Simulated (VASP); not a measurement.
# Li3Mg in VASP: notebook

One slab, Li3Mg, is run at these levels: BEEF-vdW, PBE+dDsC; tasks: relaxation of the atoms.

All numbers are computed with VASP 6.6.1; they aren't measurements. Logs are shortened: lines on timing, memory, paths and dates and some standing lists are left out, and cuts for length are marked.

## (1) The undisturbed slab

The cell holds a slab with vacuum, 12 atoms: a = 4.303 Å, b = 4.303 Å, c = 25.759 Å, α = 90.00°, β = 90.00°, γ = 90.00°.

## (2) Relaxation of the atoms, BEEF-vdW (the (1 0 0) slab of Li3Mg, cut from the database cell, not relaxed)

The input, INCAR:

```
  ALGO = Normal
  DIPOL = 0.5 0.5 0.500
  EDIFF = 1E-6
  EDIFFG = -0.02
  ENCUT = 520
  GGA = BF
  IBRION = 2
  IDIPOL = 3
  ISIF = 2
  ISMEAR = 0
  LASPH = T
  LCHARG = F
  LDIPOL = T
  LREAL = F
  LUSE_VDW = T
  LWAVE = F
  NELM = 60
  NSW = 60
  PREC = Accurate
  SIGMA = 0.05
  ZAB_VDW = -1.8867
```

The input, KPOINTS:

```
k-points
0
Gamma
  6 6 1
```

The input, POSCAR:

```
Li3Mg
1.0
    4.3034419567      0.0000000000      0.0000000000
    0.0000000000      4.3034419567      0.0000000000
    0.0000000000      0.0000000000     25.7586048918
Li Mg
9 3
Selective dynamics
Direct
    0.5000000000      0.0000000000      0.2911648372  F F F
    0.0000000000      0.5000000000      0.2911648372  F F F
    0.5000000000      0.5000000000      0.3746989023  F F F
    0.5000000000      0.0000000000      0.4582329674  F F F
    0.0000000000      0.5000000000      0.4582329674  F F F
    0.5000000000      0.5000000000      0.5417670326  T T T
    0.5000000000      0.0000000000      0.6253010977  T T T
    0.0000000000      0.5000000000      0.6253010977  T T T
    0.5000000000      0.5000000000      0.7088351628  T T T
    0.0000000000      0.0000000000      0.3746989023  F F F
    0.0000000000      0.0000000000      0.5417670326  T T T
    0.0000000000      0.0000000000      0.7088351628  T T T
```

Potentials or basis: VASP PAW PBE potentials, release 64 (Li_sv, Mg).

Command:

```
$ cat potpaw_PBE.64/Li_sv/POTCAR potpaw_PBE.64/Mg/POTCAR > POTCAR
$ mpirun -np 1 vasp_std > vasp.out
```

OUTCAR:

```text
EDIFF = 1E-6
   EDIFFG = -0.02
   ENCUT = 520
   GGA = BF
   IBRION = 2
   ISIF = 2
   ISMEAR = 0
   LASPH = T
   LREAL = F
   NELM = 60
   NSW = 60
   PREC = Accurate

 ion  position               nearest neighbor table
   1  0.500  0.000  0.291-  10 3.04  10 3.04
   2  0.000  0.500  0.291-  10 3.04  10 3.04
   3  0.500  0.500  0.375-  10 3.04  10 3.04  10 3.04  10 3.04
   4  0.500  0.000  0.458-  10 3.04  10 3.04  11 3.04  11 3.04
   5  0.000  0.500  0.458-  10 3.04  10 3.04  11 3.04  11 3.04
   6  0.500  0.500  0.542-  11 3.04  11 3.04  11 3.04  11 3.04
   7  0.500  0.000  0.625-  12 3.04  12 3.04  11 3.04  11 3.04
   8  0.000  0.500  0.625-  12 3.04  12 3.04  11 3.04  11 3.04
   9  0.500  0.500  0.709-  12 3.04  12 3.04  12 3.04  12 3.04
  10  0.000  0.000  0.375-   1 3.04   2 3.04   2 3.04   1 3.04   4 3.04   5 3.04   5 3.04   4 3.04
                             3 3.04   3 3.04   3 3.04   3 3.04
  11  0.000  0.000  0.542-   7 3.04   8 3.04   8 3.04   7 3.04   6 3.04   6 3.04   6 3.04   6 3.04
                             4 3.04   5 3.04   5 3.04   4 3.04
  12  0.000  0.000  0.709-   7 3.04   8 3.04   8 3.04   7 3.04   9 3.04   9 3.04   9 3.04   9 3.04

  LATTYP: Found a simple tetragonal cell.
 ALAT       =     4.3034419567
 C/A-ratio  =     5.9855820413

  Lattice vectors:

 A1 = (   4.3034419567,   0.0000000000,   0.0000000000)
 A2 = (   0.0000000000,   4.3034419567,   0.0000000000)
 A3 = (   0.0000000000,   0.0000000000,  25.7586048918)

Analysis of symmetry for initial positions (statically):
=====================================================================
 Subroutine PRICEL returns:
 Original cell was already a primitive cell.

 Routine SETGRP: Setting up the symmetry group for a
 simple tetragonal supercell.

 Subroutine GETGRP returns: Found  8 space group operations
 (whereof  8 operations were pure point group operations)
 out of a pool of 16 trial point group operations.

The static configuration has the point symmetry C_4v.

Analysis of symmetry for dynamics (positions and initial velocities):
=====================================================================
 Subroutine PRICEL returns:
 Original cell was already a primitive cell.

 Routine SETGRP: Setting up the symmetry group for a
 simple tetragonal supercell.

 Subroutine GETGRP returns: Found  8 space group operations
 (whereof  8 operations were pure point group operations)
 out of a pool of 16 trial point group operations.

The dynamic configuration has the point symmetry C_4v.

Analysis of constrained symmetry for selective dynamics:
=====================================================================
 Subroutine PRICEL returns:
 Original cell was already a primitive cell.

 Routine SETGRP: Setting up the symmetry group for a
 simple tetragonal supercell.

 Subroutine GETGRP returns: Found  8 space group operations
 (whereof  8 operations were pure point group operations)
 out of a pool of 16 trial point group operations.

The constrained configuration has the point symmetry C_4v.

 Subroutine INISYM returns: Found  8 space group operations
 (whereof  8 operations are pure point group operations),
 and found     1 'primitive' translations

----------------------------------------------------------------------------------------

                                     Primitive cell

  volume of cell :     477.0394

  direct lattice vectors                    reciprocal lattice vectors
     4.303441957  0.000000000  0.000000000     0.232372136  0.000000000  0.000000000
     0.000000000  4.303441957  0.000000000     0.000000000  0.232372136  0.000000000
     0.000000000  0.000000000 25.758604892     0.000000000  0.000000000  0.038821978

  length of vectors
     4.303441957  4.303441957 25.758604892     0.232372136  0.232372136  0.038821978

  position of ions in fractional coordinates (direct lattice)
     0.500000000  0.000000000  0.291164837
     0.000000000  0.500000000  0.291164837
     0.500000000  0.500000000  0.374698902
     0.500000000  0.000000000  0.458232967
     0.000000000  0.500000000  0.458232967
     0.500000000  0.500000000  0.541767033
     0.500000000  0.000000000  0.625301098
     0.000000000  0.500000000  0.625301098
     0.500000000  0.500000000  0.708835163
     0.000000000  0.000000000  0.374698902
     0.000000000  0.000000000  0.541767033
     0.000000000  0.000000000  0.708835163

  ion indices of the primitive-cell ions
   primitive index   ion index
                 1           1
                 2           2
                 3           3
                 4           4
                 5           5
                 6           6
                 7           7
                 8           8
                 9           9
                10          10
                11          11
                12          12

----------------------------------------------------------------------------------------

 KPOINTS: k-points

Automatic generation of k-mesh.
 Grid dimensions read from file:
 generate k-points for:    6    6    1

 Generating k-lattice:

  Cartesian coordinates                     Fractional coordinates (reciprocal lattice)
     0.038728689  0.000000000  0.000000000     0.166666667  0.000000000  0.000000000
     0.000000000  0.038728689  0.000000000     0.000000000  0.166666667  0.000000000
     0.000000000  0.000000000  0.038821978     0.000000000  0.000000000  1.000000000

  Length of vectors
     0.038728689  0.038728689  0.038821978

  Shift w.r.t. Gamma in fractional coordinates (k-lattice)
     0.000000000  0.000000000  0.000000000

 Subroutine IBZKPT returns following result:
 ===========================================

 Found     10 irreducible k-points:

 Following reciprocal coordinates:
            Coordinates               Weight
  0.000000  0.000000  0.000000      1.000000
  0.166667  0.000000  0.000000      4.000000
  0.333333  0.000000  0.000000      4.000000
  0.500000  0.000000  0.000000      2.000000
  0.166667  0.166667  0.000000      4.000000
  0.333333  0.166667  0.000000      8.000000
  0.500000  0.166667  0.000000      4.000000
  0.333333  0.333333  0.000000      4.000000
  0.500000  0.333333  0.000000      4.000000
  0.500000  0.500000  0.000000      1.000000
   k-points           NKPTS =     10   k-points in BZ     NKDIM =     10   number of bands    NBANDS=     23
   number of dos      NEDOS =    301   number of ions     NIONS =     12
   total plane-waves  NPLWV = 196608
   dimension x,y,z NGX =    32 NGY =   32 NGZ =  192
   dimension x,y,z NGXF=    64 NGYF=   64 NGZF=  384
   ions per type =               9   3
   NGX,Y,Z   is equivalent  to a cutoff of  12.36, 12.36, 12.39 a.u.
   NGXF,Y,Z  is equivalent  to a cutoff of  24.72, 24.72, 24.78 a.u.
 SYSTEM =  unknown system
   PREC   = accura    normal or accurate (medium, high low for compatibility)
   ISTART =      0    job   : 0-new  1-cont  2-samecut
   ICHARG =      2    charge: 1-file 2-atom 10-const
   ISPIN  =      1    spin polarized calculation?
   LNONCOLLINEAR =      F non collinear calculations
   LSORBIT =      F    spin-orbit coupling
   LASPH  =      T    aspherical Exc in radial PAW
   ENCUT  =  520.0 eV  38.22 Ry    6.18 a.u.   8.00  8.00 47.89*2*pi/ulx,y,z
   NELM   =     60;   NELMIN=  2; NELMDL= -5     # of ELM steps
   EDIFF  = 0.1E-05   stopping-criterion for ELM
   LREAL  =      F    real-space projection
   EDIFFG = -.2E-01   stopping-criterion for IOM
   NSW    =     60    number of steps for IOM
   IBRION =      2    ionic relax: 0-MD 1-quasi-New 2-CG
   NFREE  =      1    steps in history (QN), initial steepest desc. (CG)
   ISIF   =      2    stress and relaxation
   ISYM   =      2    0-nonsym 1-usesym 2-fastsym
   POTIM  = 0.5000    time-step for ionic-motion
   TEBEG  =    0.0;   TEEND  =   0.0 temperature during run
   PSTRESS=    0.0 pullay stress
   NELECT =      33.0000    total number of electrons
   NUPDOWN=      -1.0000    fix difference up-down
   EMIN   =  10.00;   EMAX   =-10.00  energy-range for DOS
   EFERMI =   0.00;   METHOD = LEGACY
   ISMEAR =     0;   SIGMA  =   0.05  broadening in eV -4-tet -1-fermi 0-gaus
   EFERMI_NEDOS =   21; number of points for ismear=-14 and -15
   IALGO  =     38    algorithm
   IMIX   =      4    mixing-type and parameters
     AMIX     =   0.40;   BMIX     =  1.00
     AMIX_MAG =   1.60;   BMIX_MAG =  1.00
  volume/ion in A,a.u.               =      39.75       268.27
  Fermi-wavevector in a.u.,A,eV,Ry     =   0.672039  1.269970  6.144894  0.451637
  Thomas-Fermi vector in A             =   1.748040
   LORBIT       =      0    0 simple, 1 ext, 2 COOP (PROOUT), +10 PAW based schemes
   GGA     = BF    functional components
   LHFCALC =     F    Hartree Fock is set to
   AEXX    =    0.0000 exact exchange contribution
   IVDW_NL    =     1    kernel type
   BPARAM     = 6.3000
   IVDW    =     0    specifies the selected vdW correction
   LEPSILON=     F    determine dielectric tensor
   LRPA    =     F    only Hartree local field effects (RPA)
 conjugate gradient relaxation of ions
 non-spin polarized calculation
 Gauss-broadening in eV      SIGMA  =   0.05
  energy-cutoff  :      520.00
  volume of cell :      477.04
 maximum number of plane-waves:     12944
   NGX = 17   NGY = 17   NGZ = 95

 dipolmoment           0.000000      0.000000     -0.001299 electrons x Angstroem

--------------------------------------- Ionic step        1  -------------------------------------------

 number of electron      32.9999951 magnetization

 Free energy of the ion-electron system (eV)
  ---------------------------------------------------
  ext. energy  EPLUGINS =         0.00000000
  ---------------------------------------------------
  free energy    TOTEN  =       -10.26387880 eV

  energy without entropy =      -10.25508990  energy(sigma->0) =      -10.25948435

------------------------ aborting loop because EDIFF is reached ----------------------------------------

  FORCE on cell =-STRESS in cart. coord.  units (eV):
  Direction    XX          YY          ZZ          XY          YZ          ZX
  --------------------------------------------------------------------------------------
  -------------------------------------------------------------------------------------
  Total       -1.5084217     -1.5084217      0.4072460      0.0000000      0.0000000      0.0000000
  in kB       -5.0661624     -5.0661624      1.3677703      0.0000000      0.0000000      0.0000000
  external PRESSURE =      -2.9215182 kB  Pullay stress =       0.0000000 kB
[... 127 lines left out ...]
  energy  without entropy=      -10.2601209806  energy(sigma->0) =      -10.26443280

Total vdW correction in eV:      7.7409810

 vacuum level on the upper side and lower side of the slab       (xc-potential included)         0.083        -0.352

[... ionic steps 4 to 9 ...]

--------------------------------------- Ionic step       10  -------------------------------------------

 number of electron      32.9999963 magnetization

------------------------ aborting loop because EDIFF is reached ----------------------------------------
[... 91 lines left out ...]
--------------------------------------- Ionic step       12  -------------------------------------------

 number of electron      32.9999955 magnetization

 dipolmoment           0.000000      0.000000      0.023031 electrons x Angstroem

 Free energy of the ion-electron system (eV)
  ---------------------------------------------------
  ext. energy  EPLUGINS =         0.00000000
  ---------------------------------------------------
  free energy    TOTEN  =       -10.27332828 eV

  energy without entropy =      -10.26405319  energy(sigma->0) =      -10.26869074

 E-fermi :  -1.0525     XC(G=0):  -4.8095

 val. band max:       -1.0573124842   @ k =   0.5000   0.3333   0.0000
 cond. band min:      -1.0371916738   @ k =   0.5000   0.5000   0.0000
 fundamental gap:      0.0201208103
 Fermi energy:        -1.0524789502

 k-point     1 :       0.0000    0.0000    0.0000
  band No.  band energies     occupation
      1     -48.9697      2.00000
      2     -48.9582      2.00000
      3     -48.7772      2.00000
      4     -48.3876      2.00000
      5     -48.3708      2.00000
      6     -48.3584      2.00000
[... 249 lines left out ...]
     22      -0.5585      0.00000
     23       0.8439      0.00000

------------------------ aborting loop because EDIFF is reached ----------------------------------------

 vacuum level on the upper side and lower side of the slab       (xc-potential included)        -0.346        -0.485

  FORCE on cell =-STRESS in cart. coord.  units (eV):
  Direction    XX          YY          ZZ          XY          YZ          ZX
  --------------------------------------------------------------------------------------
  -------------------------------------------------------------------------------------
  Total       -1.5193008     -1.5193008      0.3203883      0.0000000     -0.0000000      0.0000000
  in kB       -5.1027008     -5.1027008      1.0760515      0.0000000     -0.0000000      0.0000000
  external PRESSURE =      -3.0431167 kB  Pullay stress =       0.0000000 kB
[... 31 lines left out ...]
  energy  without entropy=      -10.2640531921  energy(sigma->0) =      -10.26869074

Total vdW correction in eV:      7.7428201

 reached required accuracy - stopping structural energy minimisation

 vacuum level on the upper side and lower side of the slab         1.990         1.940
```

It took 35 min on 1 thread of Intel Xeon 6975P-C (Granite Rapids), shared host; peak memory 1.4 GiB.

Results:

```
Free energy               : -10.2733 eV
Energy gained by relaxing : 0.8 meV/atom
Ionic steps               : 12
Band gap on the k mesh    : none (metal or under the smearing width)
```

The path:
```tsv
step	energy change (eV)	largest force (eV/Å)	pressure (GPa)
1	0.0000	0.1032	-0.29
2	-0.0015	0.0935	-0.29
3	-0.0049	0.0839	-0.28
4	-0.0066	0.0832	-0.27
5	-0.0068	0.0830	-0.27
6	-0.0075	0.0833	-0.27
7	-0.0084	0.0841	-0.28
8	-0.0084	0.0853	-0.28
9	-0.0084	0.0859	-0.28
10	-0.0088	0.0860	-0.28
11	-0.0092	0.0832	-0.30
12	-0.0094	0.0839	-0.30
```

Final structure:
```cif
data_structure
_symmetry_space_group_name_H-M 'P 1'
_symmetry_Int_Tables_number 1
_cell_length_a 4.3034
_cell_length_b 4.3034
_cell_length_c 25.7586
_cell_angle_alpha 90.000
_cell_angle_beta 90.000
_cell_angle_gamma 90.000
_cell_volume 477.04
loop_
_atom_site_label
_atom_site_type_symbol
_atom_site_fract_x
_atom_site_fract_y
_atom_site_fract_z
_atom_site_occupancy
Li1 Li 0.50000 0.00000 0.29116 1
Li2 Li 0.00000 0.50000 0.29116 1
Li3 Li 0.50000 0.50000 0.37470 1
Li4 Li 0.50000 0.00000 0.45823 1
Li5 Li 0.00000 0.50000 0.45823 1
Li6 Li 0.50000 0.50000 0.54316 1
Li7 Li 0.50000 0.00000 0.62758 1
Li8 Li 0.00000 0.50000 0.62758 1
Li9 Li 0.50000 0.50000 0.71303 1
Mg1 Mg 0.00000 0.00000 0.37470 1
Mg2 Mg 0.00000 0.00000 0.54254 1
Mg3 Mg 0.00000 0.00000 0.70753 1
```

Caveat: the cutoff is under 1.25 times the usual one of these potentials, so pressure, stress and relaxed cells hold a basis-set (Pulay) error; the PAW data sets were made with another functional, which shifts forces and pressure a little.

## (3) Relaxation of the atoms, PBE+dDsC (the (1 0 0) slab of Li3Mg, cut from the database cell, not relaxed)

The input, INCAR:

```
PREC = Accurate
ENCUT = 520
EDIFF = 1E-6
ISMEAR = 0
SIGMA = 0.05
LREAL = F
LASPH = T
NELM = 100
ALGO = Normal
ISIF = 2
LWAVE = F
LCHARG = F
LDIPOL = T
IDIPOL = 3
DIPOL = 0.5 0.5 0.500
GGA = PE
IVDW = 4
IBRION = 2
NSW = 60
EDIFFG = -0.005
```

The input, KPOINTS:

```
Automatic mesh
0
Gamma
  6 6 1
```

POSCAR is that of step 2.

Potentials or basis: VASP PAW PBE potentials, release 64 (Li_sv, Mg).

Command:

```
$ cat potpaw_PBE.64/Li_sv/POTCAR potpaw_PBE.64/Mg/POTCAR > POTCAR
$ mpirun -np 1 vasp_std > vasp.out
```

It took 19 min on 1 thread of Intel Xeon 6975P-C (Granite Rapids), shared host; peak memory 0.56 GiB.

It converged, with:

| Item | Value |
| --- | --- |
| Free energy | -21.4889 eV |
| Energy gained by relaxing | 1.9 meV/atom |
| Ionic steps | 22 |
| Band gap on the k mesh | none (metal or under the smearing width) |
| Hirshfeld charges | Li +0.01, -0.05, -0.03, -0.04, -0.00; Mg +0.06, +0.09, +0.05 e |
| Dispersion energy per atom | -0.058 eV |

Step by step:
```
step  energy change (eV)  largest force (eV/Å)  pressure (GPa)
   1              0.0000                0.1331           -0.32
   2             -0.0022                0.1218           -0.32
   3             -0.0076                0.0844           -0.31
   4             -0.0135                0.0827           -0.30
   5             -0.0133                0.0826           -0.30
   6             -0.0151                0.0832           -0.30
   7             -0.0190                0.0850           -0.30
   8             -0.0199                0.0860           -0.30
   9             -0.0204                0.0856           -0.31
  10             -0.0213                0.0842           -0.32
  11             -0.0218                0.0819           -0.35
  12             -0.0217                0.0837           -0.33
  13             -0.0222                0.0833           -0.33
  14             -0.0223                0.0836           -0.33
  15             -0.0224                0.0837           -0.33
  16             -0.0225                0.0838           -0.33
  17             -0.0228                0.0838           -0.34
  18             -0.0229                0.0841           -0.34
  19             -0.0235                0.0846           -0.35
  20             -0.0234                0.0851           -0.37
  21             -0.0235                0.0849           -0.36
  22             -0.0234                0.0849           -0.36
```

Final structure:
```cif
data_structure
_symmetry_space_group_name_H-M 'P 1'
_symmetry_Int_Tables_number 1
_cell_length_a 4.3034
_cell_length_b 4.3034
_cell_length_c 25.7586
_cell_angle_alpha 90.000
_cell_angle_beta 90.000
_cell_angle_gamma 90.000
_cell_volume 477.04
loop_
_atom_site_label
_atom_site_type_symbol
_atom_site_fract_x
_atom_site_fract_y
_atom_site_fract_z
_atom_site_occupancy
Li1 Li 0.50000 0.00000 0.29116 1
Li2 Li 0.00000 0.50000 0.29116 1
Li3 Li 0.50000 0.50000 0.37470 1
Li4 Li 0.50000 0.00000 0.45823 1
Li5 Li 0.00000 0.50000 0.45823 1
Li6 Li 0.50000 0.50000 0.54372 1
Li7 Li 0.50000 0.00000 0.62872 1
Li8 Li 0.00000 0.50000 0.62872 1
Li9 Li 0.50000 0.50000 0.71543 1
Mg1 Mg 0.00000 0.00000 0.37470 1
Mg2 Mg 0.00000 0.00000 0.54311 1
Mg3 Mg 0.00000 0.00000 0.70808 1
```

Levels at points of the mesh, in eV from the Fermi level:
| k point | band 13 | band 14 | band 15 | band 16 | band 17 | band 18 | band 19 | band 20 | band 21 | band 22 |
| --- | --- | --- | --- | --- | --- | --- | --- | --- | --- | --- |
| (0.00, 0.00, 0.00) | -2.10 | -1.07 | 0.02 | 0.77 | 1.34 | 1.34 | 1.76 | 1.76 | 2.61 | 2.61 |
| (0.50, 0.00, 0.00) | -2.27 | -1.93 | -1.27 | -0.72 | -0.29 | 0.35 | 0.81 | 1.61 | 1.93 | 2.68 |
| (0.50, 0.50, 0.00) | -1.00 | -0.78 | -0.78 | -0.75 | -0.59 | -0.43 | -0.43 | -0.33 | 0.02 | 0.46 |

Caveat: the cutoff is under 1.25 times the usual one of these potentials, so pressure, stress and relaxed cells hold a basis-set (Pulay) error.
